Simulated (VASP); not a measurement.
# MgO (Fm-3m) in VASP: single point with HF

Aim: the single point of MgO with HF.

Program: VASP 6.6.1. These are calculated values, not measurements. Logs are shortened: lines on timing, memory, paths and dates and some standing lists are left out, and cuts for length are marked.

### 1 The cell of the first run

The structure is cubic, space group Fm-3m (No. 225). The conventional cell has a = 4.217 Å, b = 4.217 Å, c = 4.217 Å, α = 90.00°, β = 90.00°, γ = 90.00°. Within 2.8 Å of Mg (site symmetry m-3m) lie 6 O at 2.11 Å. Within 2.8 Å of O (site symmetry m-3m) lie 6 Mg at 2.11 Å.

### 2 Single point, HF

Contents of POSCAR:

```
MgO
1.0
    0.0000000000      2.1085000000      2.1085000000
    2.1085000000      0.0000000000      2.1085000000
    2.1085000000      2.1085000000      0.0000000000
Mg O
1 1
Direct
    0.0000000000      0.0000000000      0.0000000000
    0.5000000000      0.5000000000      0.5000000000
```

Contents of INCAR.step1:

```
SYSTEM = MgO
ALGO = Normal ; EDIFF = 1E-5
ENCUT = 520 ; GGA = PE
ISIF = 2 ; ISMEAR = 0
LASPH = .TRUE. ; LCHARG = .FALSE.
LREAL = .FALSE. ; LUSENCCL = .FALSE.
LWAVE = .TRUE. ; NBANDS = 11
NELM = 100 ; PREC = Accurate
SIGMA = 0.01
```

Contents of INCAR.step2:

```
SYSTEM = MgO
AEXX = 1.0 ; AGGAC = 0.0
ALDAC = 0.0 ; ALGO = Normal
EDIFF = 1E-7 ; ENCUT = 520
GGA = PE ; ISIF = 2
ISMEAR = 0 ; ISTART = 1
LASPH = .TRUE. ; LCHARG = .FALSE.
LHFCALC = .TRUE. ; LREAL = .FALSE.
LUSENCCL = .FALSE. ; LWAVE = .FALSE.
NBANDS = 11 ; NELM = 100
PREC = Accurate ; PRECFOCK = Normal
SIGMA = 0.01
```

Contents of KPOINTS:

```
k-points
0
G
  6 6 6
  0 0 0
```

Potentials or basis: VASP PAW PBE potentials, release 64 (Mg, O).

Started as:

```
cat potpaw_PBE.64/Mg/POTCAR potpaw_PBE.64/O/POTCAR > POTCAR
cp INCAR.step1 INCAR
mpirun -np 1 vasp_std > vasp.out
cp INCAR.step2 INCAR
mpirun -np 1 vasp_std > vasp.out
```

OUTCAR:

```text
SYSTEM = MgO
   AEXX = 1.0
   EDIFF = 1E-7
   ENCUT = 520
   GGA = PE
   ISIF = 2
   ISMEAR = 0
   ISTART = 1
   LASPH = .TRUE.
   LHFCALC = .TRUE.
   LREAL = .FALSE.
   NELM = 100
   PREC = Accurate
   PRECFOCK = Normal

 ion  position               nearest neighbor table
   1  0.000  0.000  0.000-   2 2.11   2 2.11   2 2.11   2 2.11   2 2.11   2 2.11
   2  0.500  0.500  0.500-   1 2.11   1 2.11   1 2.11   1 2.11   1 2.11   1 2.11

  LATTYP: Found a face centered cubic cell.
 ALAT       =     4.2170000000

  Lattice vectors:

 A1 = (   0.0000000000,   2.1085000000,   2.1085000000)
 A2 = (   2.1085000000,   0.0000000000,   2.1085000000)
 A3 = (   2.1085000000,   2.1085000000,   0.0000000000)

Analysis of symmetry for initial positions (statically):
=====================================================================
 Subroutine PRICEL returns:
 Original cell was already a primitive cell.

 Routine SETGRP: Setting up the symmetry group for a
 face centered cubic supercell.

 Subroutine GETGRP returns: Found 48 space group operations
 (whereof 48 operations were pure point group operations)
 out of a pool of 48 trial point group operations.

The static configuration has the point symmetry O_h .

Analysis of symmetry for dynamics (positions and initial velocities):
=====================================================================
 Subroutine PRICEL returns:
 Original cell was already a primitive cell.

 Routine SETGRP: Setting up the symmetry group for a
 face centered cubic supercell.

 Subroutine GETGRP returns: Found 48 space group operations
 (whereof 48 operations were pure point group operations)
 out of a pool of 48 trial point group operations.

The dynamic configuration has the point symmetry O_h .

 Subroutine INISYM returns: Found 48 space group operations
 (whereof 48 operations are pure point group operations),
 and found     1 'primitive' translations

----------------------------------------------------------------------------------------

                                     Primitive cell

  volume of cell :      18.7478

  direct lattice vectors                    reciprocal lattice vectors
     0.000000000  2.108500000  2.108500000    -0.237135404  0.237135404  0.237135404
     2.108500000  0.000000000  2.108500000     0.237135404 -0.237135404  0.237135404
     2.108500000  2.108500000  0.000000000     0.237135404  0.237135404 -0.237135404

  length of vectors
     2.981869296  2.981869296  2.981869296     0.410730569  0.410730569  0.410730569

  position of ions in fractional coordinates (direct lattice)
     0.000000000  0.000000000  0.000000000
     0.500000000  0.500000000  0.500000000

  ion indices of the primitive-cell ions
   primitive index   ion index
                 1           1
                 2           2

----------------------------------------------------------------------------------------

 KPOINTS: k-points

Automatic generation of k-mesh.
 Grid dimensions read from file:
 generate k-points for:    6    6    6

 Generating k-lattice:

  Cartesian coordinates                     Fractional coordinates (reciprocal lattice)
    -0.039522567  0.039522567  0.039522567     0.166666667  0.000000000  0.000000000
     0.039522567 -0.039522567  0.039522567     0.000000000  0.166666667  0.000000000
     0.039522567  0.039522567 -0.039522567     0.000000000  0.000000000  0.166666667

  Length of vectors
     0.068455095  0.068455095  0.068455095

  Shift w.r.t. Gamma in fractional coordinates (k-lattice)
     0.000000000  0.000000000  0.000000000

 Subroutine IBZKPT returns following result:
 ===========================================

 Found     16 irreducible k-points:

 Following reciprocal coordinates:
            Coordinates               Weight
  0.000000  0.000000  0.000000      1.000000
  0.166667  0.000000  0.000000      8.000000
  0.333333  0.000000  0.000000      8.000000
  0.500000  0.000000  0.000000      4.000000
  0.166667  0.166667  0.000000      6.000000
  0.333333  0.166667  0.000000     24.000000
[... 8 lines left out ...]
 -0.333333  0.333333  0.166667     24.000000
 -0.333333  0.500000  0.166667     12.000000
   k-points           NKPTS =     16   k-points in BZ     NKDIM =    216   number of bands    NBANDS=     11
   number of dos      NEDOS =    301   number of ions     NIONS =      2
   total plane-waves  NPLWV =  13824
   dimension x,y,z NGX =    24 NGY =   24 NGZ =   24
   dimension x,y,z NGXF=    48 NGYF=   48 NGZF=   48
   ions per type =               1   1
   NGX,Y,Z   is equivalent  to a cutoff of  13.38, 13.38, 13.38 a.u.
   NGXF,Y,Z  is equivalent  to a cutoff of  26.76, 26.76, 26.76 a.u.
 SYSTEM =  MgO
   PREC   = accura    normal or accurate (medium, high low for compatibility)
   ISTART =      1    job   : 0-new  1-cont  2-samecut
   ICHARG =      0    charge: 1-file 2-atom 10-const
   ISPIN  =      1    spin polarized calculation?
   LNONCOLLINEAR =      F non collinear calculations
   LSORBIT =      F    spin-orbit coupling
   LASPH  =      T    aspherical Exc in radial PAW
   ENCUT  =  520.0 eV  38.22 Ry    6.18 a.u.   5.54  5.54  5.54*2*pi/ulx,y,z
   NELM   =    100;   NELMIN=  2; NELMDL=  0     # of ELM steps
   EDIFF  = 0.1E-06   stopping-criterion for ELM
   LREAL  =      F    real-space projection
   EDIFFG = 0.1E-05   stopping-criterion for IOM
   NSW    =      0    number of steps for IOM
   IBRION =     -1    ionic relax: 0-MD 1-quasi-New 2-CG
   NFREE  =      0    steps in history (QN), initial steepest desc. (CG)
   ISIF   =      2    stress and relaxation
   ISYM   =      3    0-nonsym 1-usesym 2-fastsym
   POTIM  = 0.5000    time-step for ionic-motion
   TEBEG  =    0.0;   TEEND  =   0.0 temperature during run
   PSTRESS=    0.0 pullay stress
   NELECT =       8.0000    total number of electrons
   NUPDOWN=      -1.0000    fix difference up-down
   EMIN   =  10.00;   EMAX   =-10.00  energy-range for DOS
   EFERMI =   0.00;   METHOD = LEGACY
   ISMEAR =     0;   SIGMA  =   0.01  broadening in eV -4-tet -1-fermi 0-gaus
   EFERMI_NEDOS =   21; number of points for ismear=-14 and -15
   IALGO  =     38    algorithm
   IMIX   =      1    mixing-type and parameters
     AMIX     =   0.40;   BMIX     =  1.00
     AMIX_MAG =   1.60;   BMIX_MAG =  1.00
  volume/ion in A,a.u.               =       9.37        63.26
  Fermi-wavevector in a.u.,A,eV,Ry     =   1.232503  2.329092 20.668107  1.519063
  Thomas-Fermi vector in A             =   2.367270
   LORBIT       =      0    0 simple, 1 ext, 2 COOP (PROOUT), +10 PAW based schemes
   GGA     = PE    functional components
   LHFCALC =     T    Hartree Fock is set to
   PRECFOCK=normal    Normal, Fast or Accurate (Low or Medium for compatibility)
   ENCUT4O =  -1.0   cutoff for four orbital integrals eV
   NKREDX  =     1    reduce k-point grid by
   NKREDY  =     1    reduce k-point grid by
   NKREDZ  =     1    reduce k-point grid by
   AEXX    =    1.0000 exact exchange contribution
   HFSCREEN=    0.0000 screening length (either q_TF or 0.3 A-1)
   HFSCREENC=   0.0000 screening length for correlation (either q_TF or 0.3 A-1)
   ENCUTFOCK=  -1.0 apply spherical cutoff to Coloumb kernel
   IVDW    =     0    specifies the selected vdW correction
   LEPSILON=     F    determine dielectric tensor
   LRPA    =     F    only Hartree local field effects (RPA)
 non-spin polarized calculation
 Gauss-broadening in eV      SIGMA  =   0.01
  energy-cutoff  :      520.00
  volume of cell :       18.75
 maximum number of plane-waves:       531
 NGX is ok and might be reduce to    24
  NGX = 18; NGY = 18; NGZ = 18

 number of electron       8.0000005 magnetization

 Free energy of the ion-electron system (eV)
  ---------------------------------------------------
  ext. energy  EPLUGINS =         0.00000000
  ---------------------------------------------------
  free energy    TOTEN  =       -21.70565659 eV

  energy without entropy =      -21.70565659  energy(sigma->0) =      -21.70565659

 E-fermi :  -2.1342     XC(G=0):   0.0000

 val. band max:       -2.2872811454   @ k =   0.0000   0.0000   0.0000
 cond. band min:      13.1699789419   @ k =   0.0000   0.0000   0.0000
 fundamental gap:     15.4572600873
 Fermi energy:        -2.1342303272

 k-point     1 :       0.0000    0.0000    0.0000
  band No.  band energies     occupation
      1     -25.5328      2.00000
      2      -2.2873      2.00000
      3      -2.2873      2.00000
      4      -2.2873      2.00000
      5      13.1700      0.00000
      6      24.9574      0.00000
      7      24.9574      0.00000
      8      24.9574      0.00000
      9      29.0894      0.00000
     10      31.2275      0.00000
     11      31.2275      0.00000

 k-point     2 :       0.1667    0.0000    0.0000
  band No.  band energies     occupation
      1     -25.2017      2.00000
      2      -3.9561      2.00000
      3      -2.5115      2.00000
      4      -2.5115      2.00000
      5      14.7119      0.00000
      6      22.5842      0.00000
      7      25.6442      0.00000
      8      25.6442      0.00000
      9      29.8788      0.00000
     10      29.8788      0.00000
     11      32.1825      0.00000

 k-point     3 :       0.3333    0.0000    0.0000
  band No.  band energies     occupation
      1     -24.4653      2.00000
      2      -6.6812      2.00000
      3      -2.9340      2.00000
      4      -2.9340      2.00000
      5      16.3658      0.00000
      6      21.9879      0.00000
      7      25.8723      0.00000
      8      25.8723      0.00000
      9      30.8720      0.00000
     10      30.8720      0.00000
     11      31.3496      0.00000
[... 155 lines left out ...]
 k-point    15 :      -0.3333    0.3333    0.1667
  band No.  band energies     occupation
      1     -23.7743      2.00000
      2      -6.6543      2.00000
      3      -5.2966      2.00000
      4      -3.8823      2.00000
      5      19.6849      0.00000
      6      21.4945      0.00000
      7      22.0647      0.00000
      8      26.2993      0.00000
      9      30.6819      0.00000
     10      32.3042      0.00000
     11      38.5290      0.00000

 k-point    16 :      -0.3333    0.5000    0.1667
  band No.  band energies     occupation
      1     -23.6917      2.00000
      2      -6.6592      2.00000
      3      -5.0518      2.00000
      4      -4.3635      2.00000
      5      19.4254      0.00000
      6      20.5273      0.00000
      7      22.3271      0.00000
      8      26.4338      0.00000
      9      30.6963      0.00000
     10      34.8048      0.00000
     11      36.7702      0.00000

------------------------ aborting loop because EDIFF is reached ----------------------------------------

  FORCE on cell =-STRESS in cart. coord.  units (eV):
  Direction    XX          YY          ZZ          XY          YZ          ZX
  --------------------------------------------------------------------------------------
  -------------------------------------------------------------------------------------
  Total       -0.3868106     -0.3868106     -0.3868106      0.0000000      0.0000000      0.0000000
  in kB      -33.0565948    -33.0565948    -33.0565948      0.0000000      0.0000000      0.0000000
  external PRESSURE =     -33.0565948 kB  Pullay stress =       0.0000000 kB

 VOLUME and BASIS-vectors are now :
 -----------------------------------------------------------------------------
  energy-cutoff  :      520.00
  volume of cell :       18.75
      direct lattice vectors                 reciprocal lattice vectors
     0.000000000  2.108500000  2.108500000    -0.237135404  0.237135404  0.237135404
     2.108500000  0.000000000  2.108500000     0.237135404 -0.237135404  0.237135404
     2.108500000  2.108500000  0.000000000     0.237135404  0.237135404 -0.237135404

 POSITION                                       TOTAL-FORCE (eV/Angst)
 -----------------------------------------------------------------------------------
      0.00000      0.00000      0.00000         0.000000     -0.000000     -0.000000
      2.10850      2.10850      2.10850         0.000000      0.000000      0.000000
 -----------------------------------------------------------------------------------
    total drift:                               -0.000000     -0.000000      0.000000

  FREE ENERGIE OF THE ION-ELECTRON SYSTEM (eV)
  ---------------------------------------------------
  free  energy   TOTEN  =       -21.7056565869 eV

  energy  without entropy=      -21.7056565869  energy(sigma->0) =      -21.70565659
```

It took 39 min on 1 × NVIDIA H100 80GB with 1 thread of Intel Xeon Platinum 8481C at 2.70GHz (Sapphire Rapids), shared host; peak memory 1.1 GiB.

What came out:

| Property | Result |
| --- | --- |
| Free energy | -21.7057 eV |
| Pressure | -3.3 GPa |
| Band gap on the k mesh | 15.46 eV |

Levels at points of the mesh, in eV from the valence-band top:
```
           k point  band 1  band 2  band 3  band 4  band 5  band 6  band 7  band 8
(0.00, 0.00, 0.00)  -23.25    0.00    0.00    0.00   15.46   27.24   27.24   27.24
(0.50, 0.00, 0.00)  -21.76   -5.61   -0.85   -0.85   18.77   25.14   27.84   27.84
(0.50, 0.50, 0.00)  -21.45   -5.04   -1.75   -1.75   19.86   21.08   25.65   31.95
```

Caveat: the k points lie up to 0.43 Å⁻¹ apart; the PAW data sets were made with another functional, which shifts forces and pressure a little.
